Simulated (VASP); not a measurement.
CaHN (strained database structure): a r²SCAN single-point calculation in VASP

INCAR

```
IBRION = -1
SIGMA = 0.01
EDIFF = 1E-7
ENCUT = 520
LREAL = .FALSE.
NSW = 0
PREC = Accurate
LWAVE = .FALSE.
ALGO = Normal
ISIF = 2
ISMEAR = 0
LASPH = .TRUE.
LCHARG = .FALSE.
NBANDS = 15
NELM = 120
METAGGA = R2SCAN
```

KPOINTS

```
KPOINTS created by Atomic Simulation Environment
0
Gamma
10 10 10
0 0 0
```

KPOINTS_OPT

```
special points
9
Reciprocal
0.0000000000 0.0000000000 0.0000000000 1
0.0000000000 0.0000000000 0.5000000000 1
0.2500000000 0.2500000000 0.2500000000 1
0.0000000000 0.5000000000 0.0000000000 1
0.5000000000 0.5000000000 -0.5000000000 1
0.3469015169 0.6530984831 -0.3469015169 1
-0.3469015169 0.3469015169 0.3469015169 1
-0.1938030337 0.1938030337 0.5000000000 1
0.5000000000 0.5000000000 -0.1938030337 1
```

POSCAR

```
Ca H  N
 1.0000000000000000
    -1.7114020605000000    1.7114020605000000    2.7488862387999999
     1.7114020605000000   -1.7114020605000000    2.7488862387999999
     1.7114020605000000    1.7114020605000000   -2.7488862387999999
 Ca  H   N
   1   1   1
Cartesian
 -0.0000000000000000  0.0000000000000000  0.2671595567286144
 -0.0000000000000000  0.0000000000000000  3.5394618829125224
  0.0000000000000000 -0.0000000000000000  2.5158224073713407
```

VASP ran with the recommended PBE PAW datasets (16 valence electrons in the cell).

Command

```
mpirun -np 1 vasp_std
```

From OUTCAR

```
k-points           NKPTS =    102   k-points in BZ     NKDIM =    102   number of bands    NBANDS=     15

   NELECT =      16.0000    total number of electrons

   dimension x,y,z NGX =    28 NGY =   28 NGZ =   28
   dimension x,y,z NGXF=    56 NGYF=   56 NGZF=   56

  energy-cutoff  :      520.00
  volume of cell :       32.20
      direct lattice vectors                 reciprocal lattice vectors
    -1.711402060  1.711402060  2.748886239     0.000000000  0.292158115  0.181891849
     1.711402060 -1.711402060  2.748886239     0.292158115  0.000000000  0.181891849
     1.711402060  1.711402060 -2.748886239     0.292158115  0.292158115  0.000000000

 k-points in reciprocal lattice and weights: KPOINTS created by Atomic Simulation Env
   0.00000000  0.00000000  0.00000000       0.001
   0.10000000  0.00000000 -0.00000000       0.008
   0.20000000  0.00000000 -0.00000000       0.008
   0.30000000  0.00000000 -0.00000000       0.008
   0.40000000  0.00000000 -0.00000000       0.008
   0.50000000  0.00000000 -0.00000000       0.004
   0.10000000  0.10000000 -0.00000000       0.008
   0.20000000  0.10000000 -0.00000000       0.016
   ...

 E-fermi :   3.0426

 k-point     1 :       0.0000    0.0000    0.0000
  band No.  band energies     occupation
      1     -37.2402      2.00000
      2     -17.3874      2.00000
      3     -17.2053      2.00000
      4     -17.2053      2.00000
      5     -12.3169      2.00000
      6      -0.8682      2.00000
      7       2.9876      2.00000
      8       2.9876      2.00000
      9       6.0606      0.00000
     10       8.0381      0.00000
     11       9.1903      0.00000
     12       9.1903      0.00000
     13       9.4061      0.00000
     14      10.3256      0.00000
     15      16.2197      0.00000

 k-point     2 :       0.1000    0.0000   -0.0000
  band No.  band energies     occupation
      1     -37.2343      2.00000
      2     -17.4172      2.00000
      3     -17.2636      2.00000
      4     -17.2054      2.00000
      5     -12.2024      2.00000
      6      -1.0077      2.00000
      7       2.6510      2.00000
      8       2.8855      2.00000
      9       6.4472      0.00000
     10       8.1058      0.00000
     11       8.8749      0.00000
     12       9.1020      0.00000
     13      10.0669      0.00000
     14      10.7501      0.00000
     15      16.5843      0.00000

 k-point     3 :       0.2000    0.0000   -0.0000
  band No.  band energies     occupation
      1     -37.2189      2.00000
      2     -17.5545      2.00000
      3     -17.3436      2.00000
      4     -17.2058      2.00000
      5     -11.9129      2.00000
      6      -1.3665      2.00000
      7       1.9819      2.00000
      8       2.6233      2.00000
      9       7.1374      0.00000
     10       8.3590      0.00000
     11       9.0932      0.00000
     12       9.1986      0.00000
     13      10.9294      0.00000
     14      11.5419      0.00000
     15      16.9681      0.00000

 k-point     4 :       0.3000    0.0000   -0.0000
  band No.  band energies     occupation
      1     -37.1999      2.00000
      2     -17.7608      2.00000
      3     -17.3841      2.00000
      4     -17.2062      2.00000
      5     -11.5687      2.00000
      6      -1.8023      2.00000
      7       1.3571      2.00000
      8       2.3125      2.00000
      9       7.5697      0.00000
     10       9.0800      0.00000
     11       9.6354      0.00000
     12       9.7946      0.00000
     13      11.6570      0.00000
     14      12.2016      0.00000
     15      16.3987      0.00000

 k-point     5 :       0.4000    0.0000   -0.0000
  band No.  band energies     occupation
      1     -37.1844      2.00000
      2     -17.9224      2.00000
      3     -17.4083      2.00000
      4     -17.2065      2.00000
      5     -11.2966      2.00000
      6      -2.1534      2.00000
      7       0.9402      2.00000
      8       2.0730      2.00000
      9       7.9607      0.00000
     10       9.6169      0.00000
     11      10.2502      0.00000
     12      10.6112      0.00000
     13      12.3286      0.00000
     14      12.4334      0.00000
     15      15.3280      0.00000

 k-point     6 :       0.5000    0.0000   -0.0000
  band No.  band energies     occupation
      1     -37.1785      2.00000
      2     -17.9821      2.00000
      3     -17.4169      2.00000
      4     -17.2066      2.00000
      5     -11.1934      2.00000
      6      -2.2877      2.00000
      7       0.7957      2.00000
      8       1.9843      2.00000
      9       8.2047      0.00000
     10       9.6464      0.00000
     11      10.6001      0.00000
     12      11.0195      0.00000
     13      12.3827      0.00000
     14      12.9495      0.00000
     15      14.4809      0.00000

 k-point     7 :       0.1000    0.1000   -0.0000
  band No.  band energies     occupation
      1     -37.2262      2.00000
      2     -17.4889      2.00000
      3     -17.2721      2.00000
      4     -17.2398      2.00000
      5     -12.0578      2.00000
      6      -1.3103      2.00000
      7       2.4100      2.00000
      8       2.7655      2.00000
      9       7.0460      0.00000
     10       8.0930      0.00000
     11       9.1199      0.00000
     12       9.3161      0.00000
     13      10.0782      0.00000
     14      11.2777      0.00000
     15      17.0337      0.00000

 k-point     8 :       0.2000    0.1000   -0.0000
  band No.  band energies     occupation
      1     -37.2100      2.00000
      2     -17.6305      2.00000
      3     -17.3330      2.00000
      4     -17.2500      2.00000
      5     -11.7855      2.00000
      6      -1.6976      2.00000
      7       1.8861      2.00000
      8       2.5030      2.00000
      9       7.7390      0.00000
     10       8.4044      0.00000
     11       9.4129      0.00000
     12       9.7341      0.00000
     13      10.7321      0.00000
     14      11.8968      0.00000
     15      17.0174      0.00000

 k-point     9 :       0.3000    0.1000   -0.0000
  band No.  band energies     occupation
      1     -37.1919      2.00000
      2     -17.7991      2.00000
      3     -17.3847      2.00000
      4     -17.2487      2.00000
      5     -11.4966      2.00000
      6      -2.0394      2.00000
      7       1.3625      2.00000
      8       2.2171      2.00000
      9       8.0663      0.00000
     10       9.1390      0.00000
     11       9.8614      0.00000
     12      10.3437      0.00000
     13      11.6224      0.00000
     14      12.3009      0.00000
     15      15.7682      0.00000

 k-point    10 :       0.4000    0.1000   -0.0000
  band No.  band energies     occupation
      1     -37.1788      2.00000
      2     -17.9192      2.00000
      3     -17.4163      2.00000
      4     -17.2448      2.00000
      5     -11.2968      2.00000
      6      -2.2229      2.00000
      7       0.9990      2.00000
      8       2.0118      2.00000
      9       8.2748      0.00000
     10       9.4528      0.00000
     11      10.5091      0.00000
     12      10.7700      0.00000
     13      12.2211      0.00000
     14      12.9275      0.00000
     15      14.5660      0.00000

 k-point    11 :       0.5000    0.1000   -0.0000
  band No.  band energies     occupation
      1     -37.1758      2.00000
      2     -17.9437      2.00000
      3     -17.4285      2.00000
      4     -17.2393      2.00000
      5     -11.2559      2.00000
      6      -2.1746      2.00000
      7       0.8583      2.00000
      8       1.9543      2.00000
      9       8.0459      0.00000
     10       9.5467      0.00000
     11      10.6069      0.00000
     12      10.9946      0.00000
     13      12.4123      0.00000
     14      12.9560      0.00000
     15      14.6607      0.00000

 k-point    12 :      -0.4000    0.1000    0.0000
  band No.  band energies     occupation
      1     -37.1840      2.00000
      2     -17.8604      2.00000
      3     -17.4229      2.00000
      4     -17.2346      2.00000
      5     -11.3870      2.00000
      6      -1.8944      2.00000
      7       0.9563      2.00000
      8       2.0628      2.00000
      9       7.5866      0.00000
     10       9.1161      0.00000
     11      10.3396      0.00000
     12      10.7094      0.00000
     13      11.9931      0.00000
     14      12.5912      0.00000
     15      15.8757      0.00000

 k-point    13 :      -0.3000    0.1000    0.0000
  band No.  band energies     occupation
      1     -37.2003      2.00000
      2     -17.6904      2.00000
      3     -17.4036      2.00000
      4     -17.2330      2.00000
      5     -11.6439      2.00000
      6      -1.4778      2.00000
      7       1.2880      2.00000
      8       2.3019      2.00000
      9       7.2317      0.00000
     10       8.3463      0.00000
     11       9.8335      0.00000
     12      10.0009      0.00000
     13      11.2888      0.00000
     14      12.3975      0.00000
     15      16.8486      0.00000

 ...

  Total        1.7327393      1.7327393      1.8427658      0.0000000      0.0000000      0.0000000
  in kB       86.2031110     86.2031110     91.6768901      0.0000000      0.0000000      0.0000000
  external PRESSURE =      88.0277040 kB  Pullay stress =       0.0000000 kB

 POSITION                                       TOTAL-FORCE (eV/Angst)
 -----------------------------------------------------------------------------------
      0.00000      0.00000      0.26716         0.000000      0.000000     -0.050414
      0.00000      0.00000      3.53946        -0.000000     -0.000000      0.096428
      0.00000      0.00000      2.51582         0.000000      0.000000     -0.046013
 -----------------------------------------------------------------------------------
    total drift:                               -0.000000     -0.000000     -0.004036

  FREE ENERGIE OF THE ION-ELECTRON SYSTEM (eV)
  ---------------------------------------------------
  free  energy   TOTEN  =       -22.2175312842 eV

  energy  without entropy=      -22.2175312842  energy(sigma->0) =      -22.21753128
```

```json
{
 "gap between bands v and c": "3.07 eV",
 "least direct gap": "3.07 eV",
 "pressure": "8.8 GPa",
 "largest force": "0.10 eV/Å"
}
```

Band v is the last that the valence electrons fill when counted band by band, and c is the next.

The run took about 2.4 min on one core of a shared host (Intel Xeon Platinum 8488C) and held 0.23 GiB at most.
